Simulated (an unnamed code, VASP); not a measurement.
**NdSbTe: VASP beside the unnamed code**

Aim: how closely do two programs agree when they are given the same cell, functional and k mesh?

Calculated with the unnamed code; plane waves, with VASP 6.6.1 beside it; single point at PBEsol, single point at LDA and single point at PBEsol, DFT+U.

In doubt: a part-filled 4f shell, where there is one, can sit in one of many states, so energies may not be the lowest and differences between runs may mislead; derivatives with an open 4f shell can jump between states, which bears on forces and vibrations.

## Step 1: Set-up

Symmetry: P4/nmm, No. 129, tetragonal system. The conventional cell has a = 4.343 Å, b = 4.343 Å, c = 9.599 Å, α = 90.00°, β = 90.00°, γ = 90.00°. Nearest to Nd lie 5 Te at 3.22 to 3.36 Å and 4 Sb at 3.42 Å. Nearest to Te lie 5 Nd at 3.22 to 3.36 Å. Nearest to Sb lie 4 Sb at 3.07 Å and 4 Nd at 3.42 Å. Farther neighbours and most contacts between anions are not listed.

Coordinates:

```cif
data_structure
_symmetry_space_group_name_H-M 'P 1'
_symmetry_Int_Tables_number 1
_cell_length_a 4.3426
_cell_length_b 4.3426
_cell_length_c 9.5988
_cell_angle_alpha 90.000
_cell_angle_beta 90.000
_cell_angle_gamma 90.000
_cell_volume 181.01
loop_
_atom_site_label
_atom_site_type_symbol
_atom_site_fract_x
_atom_site_fract_y
_atom_site_fract_z
_atom_site_occupancy
Nd1 Nd 0.50000 0.00000 0.27472 1
Nd2 Nd 0.00000 0.50000 0.72528 1
Te3 Te 0.50000 0.00000 0.62469 1
Te4 Te 0.00000 0.50000 0.37531 1
Sb5 Sb 0.50000 0.50000 0.00000 1
Sb6 Sb 0.00000 0.00000 0.00000 1
```

## Step 2: unnamed code: single point, PBEsol

The unnamed code runs on its default PAW (the set named soft_2) files.

A single point gives forces, pressure and levels at one fixed geometry, so differences don't come from the geometry; what else differs is listed under the comparison.

Input file input.yaml:

```yaml
crystal:
  lattice:
    - [4.34256079, 0.0, 0.0]
    - [0.0, 4.34256079, 0.0]
    - [0.0, 0.0, 9.59876622]
  atoms:
    - { symbol: Nd, position: [0.5, 0.0, 0.27472125], spin: 3.0 }
    - { symbol: Nd, position: [0.0, 0.5, 0.72527875], spin: -3.0 }
    - { symbol: Te, position: [0.5, 0.0, 0.62468973] }
    - { symbol: Te, position: [0.0, 0.5, 0.37531027] }
    - { symbol: Sb, position: [0.5, 0.5, 0.0] }
    - { symbol: Sb, position: [0.0, 0.0, 0.0] }
hamiltonian:
  xc: pbesol
  pseudopotentials: { kind: paw }
magnetization:
  spin_polarized: true
kpoints:
  mp_grid: { grid: [6, 6, 2] }
scf:
  occupations: { method: gaussian, width: 0.05 }
  n_extra_bands: 10
output:
  forces: true
  stress: true
  eigenvalues: true
```

Run with:

```
$ dft run input.yaml --threads 4 --pin off --max-ram 9216MiB --backend cpu --events-out ev --progress --plain --runs-dir out
```

Numbers of over 12 decimals in the logs are rounded to 6 here.

The program printed:

```text
Warning: where an SCF of this run starts from atoms to list the orders of its open shells, Nd (site 0, from 0) starts with 3.13 μB on its 4f shell, in the place of the 3.00 μB that the deck gives it: an open f shell starts with all that it can hold by Hund's first rule. To start from spheres of the given moment, type scf.initial_density.shell_occupations: []
Warning: where an SCF of this run starts from atoms to list the orders of its open shells, Nd (site 1, from 0) starts with -3.13 μB on its 4f shell, in the place of the -3.00 μB that the deck gives it: an open f shell starts with all that it can hold by Hund's first rule. To start from spheres of the given moment, type scf.initial_density.shell_occupations: []
scf.n_extra_bands = 10 over 45 filled bands (N_el = 90.0): the run solves 55 bands
Engine: dft, aarch64-unknown-linux-gnu
Pseudopotentials: kind: paw
Pseudopotential: Nd, paw, valence charge 14, recommended cutoff 420 eV (normal), Nd.paw
Pseudopotential: Te, paw, valence charge 16, recommended cutoff 420 eV (normal), Te.paw
Pseudopotential: Sb, paw, valence charge 15, recommended cutoff 420 eV (normal), Sb.paw
Functional definition: PBEsol
  exchange = pbesol_x
  correlation = pbesol_c
Crystal: 6 atoms, lattice volume = 181.012 Å³
Basis set: ecut = 420 eV, 3529 PW (Γ), exchange–correlation on 60×60×144 points (8 copies of the dense FFT grid, shifted against one another)
Bands: 55, of which v1, the nominal top of the filled ones, is band 45 counted from 1 (44 counted from 0)
Symmetry: 8 space group operations
Space group: P4mm (ITA 99), of the structure as read, at distance tolerance 5.7e-5 Å
Magnetic group: BNS 129.413 (UNI 1073), of the structure as read, at distance tolerance 5.7e-5 Å
k-points: 20 of 72
Non-local potential: Nd, projectors of the file, l = 0: 3, l = 1: 2, l = 2: 2, l = 3: 3
Non-local potential: Te, projectors of the file, l = 0: 2, l = 1: 2, l = 2: 2, l = 3: 2
Non-local potential: Sb, projectors of the file, l = 0: 2, l = 1: 2, l = 2: 2, l = 3: 2
PAW form: soft (Blöchl's): semilocal exchange-correlation on the pseudo side does not see the compensation charge
PAW frozen core: Nd, regenerated for the run's functional, and the local potential with it (the file was generated under x = pbe(κ = 0.804, μ = 0.219515), c = pbe(β = 0.066725))
PAW frozen core: Te, regenerated for the run's functional, and the local potential with it (the file was generated under x = pbe(κ = 0.804, μ = 0.219515), c = pbe(β = 0.066725))
PAW frozen core: Sb, regenerated for the run's functional, and the local potential with it (the file was generated under x = pbe(κ = 0.804, μ = 0.219515), c = pbe(β = 0.066725))
PAW one-centre angular grid: Nd, 590 points (default); XC on 64 Gauss nodes
PAW one-centre angular grid: Te, 590 points (default); XC on 64 Gauss nodes
PAW one-centre angular grid: Sb, 590 points (default); XC on 64 Gauss nodes
Initial density: superposition of atomic densities (chi_scale 0.1, normalization cell, long waves kept (reshape's long-wave potential 0.12 eV rms))
Starting moments: Σ|m| = 6 μB on 2 of 6 sites
Starting magnetic order: antiferromagnet; an inversion exchanges its spin sublattices: spin-degenerate at every k-point
Initial wavefunctions: pseudopotential atomic-orbital guess
Functional: x = pbesol(κ = 0.804, μ = 0.123457), c = pbesol(β = 0.046)
SCF iter   1: F=—  HF=-41111.446433 eV  |F-HF|=—  |Δ(HF+E_count)|=         —  Δρ=5.01e-2 (↑5.01e-2 ↓5.01e-2)  dr2=2.31e1  dr2_m=2.47e0  M=-0.000 μB ∫|m|=7.122 μB  β_m=0.30  ethr=3.10e-3  ⟨swp⟩=6.5  Hψ=7724  notcnv=0
Mixer restart at iter 1: flushing history
preconditioner: auto → Kerker (q_TF=auto, 2.428 Å⁻¹)  [metal: Δε(μ)=0.008 eV  Ē_g=7.531 eV  σ=0.050 eV  W_gap=0.09  n_scr=38 (ndim 8)  ℏωp=18.7 eV  f_vac=0.000  D(μ)=9.54/eV (n_scr^D=84)]
spin=Collinear: Kerker preconditioning applied to the charge; magnetization (m = ρ↑ − ρ↓) channel mixes plain (no charge-response kernel on spin).
SCF iter   2: F=—  HF=-41099.087610 eV  |F-HF|=—  |Δ(HF+E_count)|=    1.24e1  Δρ=2.61e-2 (↑2.61e-2 ↓2.61e-2)  dr2=5.64e0  dr2_m=8.32e-1  M=-0.000 μB ∫|m|=6.924 μB  β_m=0.37  ethr=3.10e-3  ⟨swp⟩=4.2  Hψ=5026  notcnv=0  defer=196
SCF iter   3: F=—  HF=-41097.966775 eV  |F-HF|=—  |Δ(HF+E_count)|=    1.12e0  Δρ=1.48e-2 (↑1.48e-2 ↓1.48e-2)  dr2=2.63e0  dr2_m=2.51e-1  M=-0.000 μB ∫|m|=7.017 μB  β_m=0.45  ethr=3.10e-3  ⟨swp⟩=4.2  Hψ=3300  notcnv=0  defer=118
SCF iter   4: F=—  HF=-41096.744270 eV  |F-HF|=—  |Δ(HF+E_count)|=    1.22e0  Δρ=3.36e-3 (↑3.36e-3 ↓3.36e-3)  dr2=4.60e-1  dr2_m=3.59e-3  M=0.000 μB ∫|m|=7.127 μB  β_m=0.63  ethr=2.92e-3  ⟨swp⟩=4.7  Hψ=4116  notcnv=0  defer=122
SCF iter   5: F=—  HF=-41096.623027 eV  |F-HF|=—  |Δ(HF+E_count)|=   1.21e-1  Δρ=1.82e-3 (↑1.82e-3 ↓1.82e-3)  dr2=6.21e-2  dr2_m=3.44e-3  M=0.000 μB ∫|m|=7.146 μB  β_m=0.81  ethr=5.11e-4  ⟨swp⟩=5.8  Hψ=3928  notcnv=0  defer=91
SCF iter   6: F=—  HF=-41096.620813 eV  |F-HF|=—  |Δ(HF+E_count)|=   2.21e-3  Δρ=6.13e-4 (↑5.92e-4 ↓6.13e-4)  dr2=8.27e-3  dr2_m=1.01e-4  M=0.000 μB ∫|m|=7.137 μB  β_m=0.91  ethr=6.90e-5  ⟨swp⟩=3.1  Hψ=2951  notcnv=0  defer=88
SCF iter   7: F=—  HF=-41096.619982 eV  |F-HF|=—  |Δ(HF+E_count)|=         —  Δρ=1.28e-2 (↑1.28e-2 ↓1.28e-2)  dr2=7.82e-2  dr2_m=1.37e-1  M=-0.000 μB ∫|m|=7.027 μB  β_m=0.91  ethr=9.19e-6  ⟨swp⟩=2.6  Hψ=3204  notcnv=0  defer=80
Mixer restart at iter 7: flushing history
iteration 7: the lowest order of the open f orbitals that was found in this iteration's bands is taken; the next order that was found lies 215 meV over it there
SCF iter   8: F=—  HF=-41097.250272 eV  |F-HF|=—  |Δ(HF+E_count)|=         —  Δρ=4.40e-3 (↑4.17e-3 ↓4.40e-3)  dr2=7.45e-2  dr2_m=1.57e-2  M=0.003 μB ∫|m|=6.842 μB  β_m=0.91  ethr=9.19e-6  ⟨swp⟩=6.0  Hψ=6364  notcnv=0  defer=90
[...]
SCF iter  17: F=—  HF=-41097.253485 eV  |F-HF|=—  |Δ(HF+E_count)|=   1.82e-8  Δρ=2.85e-6 (↑2.85e-6 ↓2.15e-6)  dr2=9.08e-8  dr2_m=2.38e-9  M=0.000 μB ∫|m|=6.882 μB  β_m=0.82  ethr=3.20e-10  ⟨swp⟩=2.0  Hψ=4007  notcnv=0  defer=199
SCF iter  18: F=-41097.253485 eV  HF=-41097.253485 eV  |F-HF|=2.92e-8  |Δ(HF+E_count)|=   1.14e-8  Δρ=2.03e-6 (↑2.03e-6 ↓1.27e-6)  dr2=3.13e-8  dr2_m=1.81e-9  M=0.000 μB ∫|m|=6.882 μB  ethr=1.01e-10  ⟨swp⟩=14.8  Hψ=12251  notcnv=0
SCF 1 converged in 18 iterations: F = -41097.253485 eV  dr2 = 3.13e-8
  greatest PAW one-centre occupation: 0.998 electrons in one spin orbital (limit 2), on the Te atom at site 3 (counted from 0), in its partial waves of l = 2
Symmetry: 4 space group operations
k-points: 26 of 72
Initial density: read from a saved state, or passed on in memory by an earlier SCF of this step, an earlier step, the calling program or the single point that the run made first
Starting moments: Σ|m| = 6 μB on 2 of 6 sites; this step starts from the density that it was given
Initial wavefunctions: those read from a saved state, or passed on in memory by an earlier step or the calling program
iter 1 solved again at ethr=3.48e-11 eV; its pass at ethr=1.11e-6 eV (dr2=3.13e-8 eV) is discarded
SCF iter   1: F=—  HF=-41097.253485 eV  |F-HF|=—  |Δ(HF+E_count)|=         —  Δρ=2.03e-6 (↑2.03e-6 ↓1.27e-6)  dr2=3.13e-8  dr2_m=1.81e-9  M=0.000 μB ∫|m|=6.882 μB  ethr=3.48e-11  ⟨swp⟩=1.0  Hψ=14738  notcnv=0
preconditioner: auto → Kerker (q_TF=auto, 2.428 Å⁻¹)  [metal: Δε(μ)=0.026 eV  Ē_g=8.444 eV  σ=0.050 eV  W_gap=0.28  n_scr=38 (ndim 8)  ℏωp=18.7 eV  f_vac=0.000  D(μ)=2.42/eV (n_scr^D=8)]
spin=Collinear: Kerker preconditioning applied to the charge; magnetization (m = ρ↑ − ρ↓) channel mixes plain (no charge-response kernel on spin).
SCF iter   2: F=—  HF=-41097.253737 eV  |F-HF|=—  |Δ(HF+E_count)|=   2.52e-4  Δρ=2.17e-4 (↑1.92e-4 ↓2.17e-4)  dr2=3.57e-4  dr2_m=2.97e-5  M=0.002 μB ∫|m|=6.878 μB  ethr=1.11e-6  ⟨swp⟩=1.3  Hψ=12359  notcnv=0
SCF iter   3: F=—  HF=-41097.253687 eV  |F-HF|=—  |Δ(HF+E_count)|=   5.01e-5  Δρ=7.40e-5 (↑4.94e-5 ↓7.40e-5)  dr2=1.76e-5  dr2_m=2.99e-6  M=0.000 μB ∫|m|=6.878 μB  ethr=5.69e-7  ⟨swp⟩=1.0  Hψ=6117  notcnv=0
SCF iter   4: F=—  HF=-41097.253694 eV  |F-HF|=—  |Δ(HF+E_count)|=   6.56e-6  Δρ=2.08e-5 (↑4.20e-6 ↓2.08e-5)  dr2=2.07e-6  dr2_m=1.86e-7  M=0.000 μB ∫|m|=6.878 μB  ethr=3.54e-8  ⟨swp⟩=1.3  Hψ=6078  notcnv=0
SCF iter   5: F=—  HF=-41097.253694 eV  |F-HF|=—  |Δ(HF+E_count)|=   8.46e-8  Δρ=4.60e-6 (↑4.60e-6 ↓2.37e-6)  dr2=1.44e-7  dr2_m=1.05e-8  M=-0.000 μB ∫|m|=6.878 μB  ethr=3.09e-9  ⟨swp⟩=1.4  Hψ=6118  notcnv=0
SCF iter   6: F=-41097.253694 eV  HF=-41097.253694 eV  |F-HF|=1.20e-8  |Δ(HF+E_count)|=   8.11e-9  Δρ=1.50e-6 (↑1.50e-6 ↓1.17e-6)  dr2=1.25e-8  dr2_m=1.40e-9  M=0.000 μB ∫|m|=6.878 μB  ethr=1.11e-10  ⟨swp⟩=1.9  Hψ=6624  notcnv=0
SCF iter   7: F=-41097.253694 eV  HF=-41097.253694 eV  |F-HF|=1.19e-8  |Δ(HF+E_count)|=  1.24e-10  Δρ=1.51e-6 (↑1.51e-6 ↓1.17e-6)  dr2=1.25e-8  dr2_m=1.42e-9  M=0.000 μB ∫|m|=6.878 μB  ethr=1.39e-11  ⟨swp⟩=1.9  Hψ=8764  notcnv=0
SCF 2 converged in 7 iterations: F = -41097.253694 eV  dr2 = 1.25e-8
an SCF along what the orbitals of the run's state read of its open shells (or to have them read: on a GPU, or by another smearing), with 4 of the crystal's symmetry operations given up (26 k-points in place of 20), reached no lower state that the run goes on to. This is no proof of a minimum
SCF converged after 18 iterations
Magnetization: 0.0000 μB (45.0000 up, 45.0000 down)
Absolute magnetization: 6.8836 μB (∫|ρ↑−ρ↓|, with the PAW one-centre terms)
Spin contamination: 3.2668 ħ² per cell (⟨S²⟩ above its minimum at these occupations)
Per-site moments (μB) at R_I (Å): [(3.228671, 1.327787), (-3.228656, 1.327787), (0.046865, 1.327787), (-0.046867, 1.327787), (-2.9598478243444163e-7, 1.266645), (-2.9598478258164494e-7, 1.266645)]
Free energy (F): -41097.253485 eV
Harris-Foulkes:  -41097.253485 eV  (|F-HF|=2.92e-8)
Internal energy: -41097.250458 eV  (E = F + TS)
E sigma→0 (E₀):  -41097.251972 eV
Entropy (-TS):   -0.003028 eV (-0.505 meV/atom)
Fermi energy:    10.675738 eV
--- Per-component energies (eV) ---
  E_band       = -799.972565
  E_kinetic    = 1492.353582
  E_local      = -6823.573129  (includes V_loc(G=0)·N_el)
  E_nonlocal   = 220.009943
  E_hartree    = 3504.230708
  E_xc         = -966.919992
  E_vxc        = -884.759909  (∫ρ·V_xc dr)
  E_paw        = -29593.124436  (= ΣΔE_a)
  E_vpaw       = -1812.459411  (= ΣTr[D̂ρ^β])
  E_aug_tail   = -0.000384  (compensation charges beyond the density's cutoff)
  E_ewald      = -8932.376458
  E_core_change = 2.149709  (= ΣΔE_core)
  E_smearing   = -0.003028  (= −TS)
  E_closure    = -0.000000  (closes the sum)
  Σ components = -41097.253485   (vs F -41097.253485, Δ=0.00e0)
--- Forces (eV/Å), atoms counted from 1 ---
  atom   1  Nd    -0.00000000     0.00000000     0.17554427
  atom   2  Nd     0.00000000     0.00000000    -0.17553250
  atom   3  Te    -0.00000000     0.00000000     0.21855743
  atom   4  Te    -0.00000000     0.00000000    -0.21855924
  atom   5  Sb     0.00000000     0.00000000    -0.00000308
  atom   6  Sb     0.00000000     0.00000000    -0.00000308
  max |Σ_I F_I| component: 3.80e-6 eV/Å
--- Stress (GPa, compression-positive) ---
       -2.715190       0.000000       0.000000
        0.000000      -2.715190       0.000000
        0.000000       0.000000      -3.637077
  P = ⅓ Tr σ = -3.0225 GPa (-30.225 kbar)
--- Band table (eV; the first three rows and the last of 40) ---
  k-point 0 ↑: bands = [... 41 lower, 10.3541, 10.4817, 10.4817, 10.6670, 11.0187, 11.0586, 11.2186, 11.2186, ... 6 higher]
  k-point 1 ↑: bands = [... 41 lower, 10.2204, 10.3541, 10.4808, 10.4808, 10.9322, 11.0973, 11.2166, 11.2166, ... 6 higher]
  k-point 2 ↑: bands = [... 41 lower, 10.3759, 10.4147, 10.4591, 10.6929, 10.9216, 11.0778, 11.1026, 11.3691, ... 6 higher]
  k-point 19 ↓: bands = [... 41 lower, 9.3845, 10.3411, 10.3411, 10.3646, 10.9364, 10.9364, 10.9546, 11.2276, ... 6 higher]
```

Run time: 69 s. Hardware: 4 threads of Arm Neoverse V2, shared host; peak memory 1.5 GiB.

In the SCF lines HF is the Harris–Foulkes energy and dr2 the Hartree energy of the density residual, in eV; the loop may stop once dr2 is under the threshold and the program's other checks hold. Hψ counts applications of the Hamiltonian.

The run ends at a pressure of -3.02 GPa, with forces up to 0.22 eV/Å.

(Continued in part 2 of 3.)

[Lines on the potential files, build, host, timing and source positions are cut from VASP's logs without a mark.]

[Logs are printed without paths, hosts, clocks, repeated set-up lines and the standing remarks that a program may print on its own settings, such as how far it seeks lower states.]

[Hosts, paths, dates, database ids (printed as entryN), source tags and the programs' standing remarks are cut or masked in the printed files.]
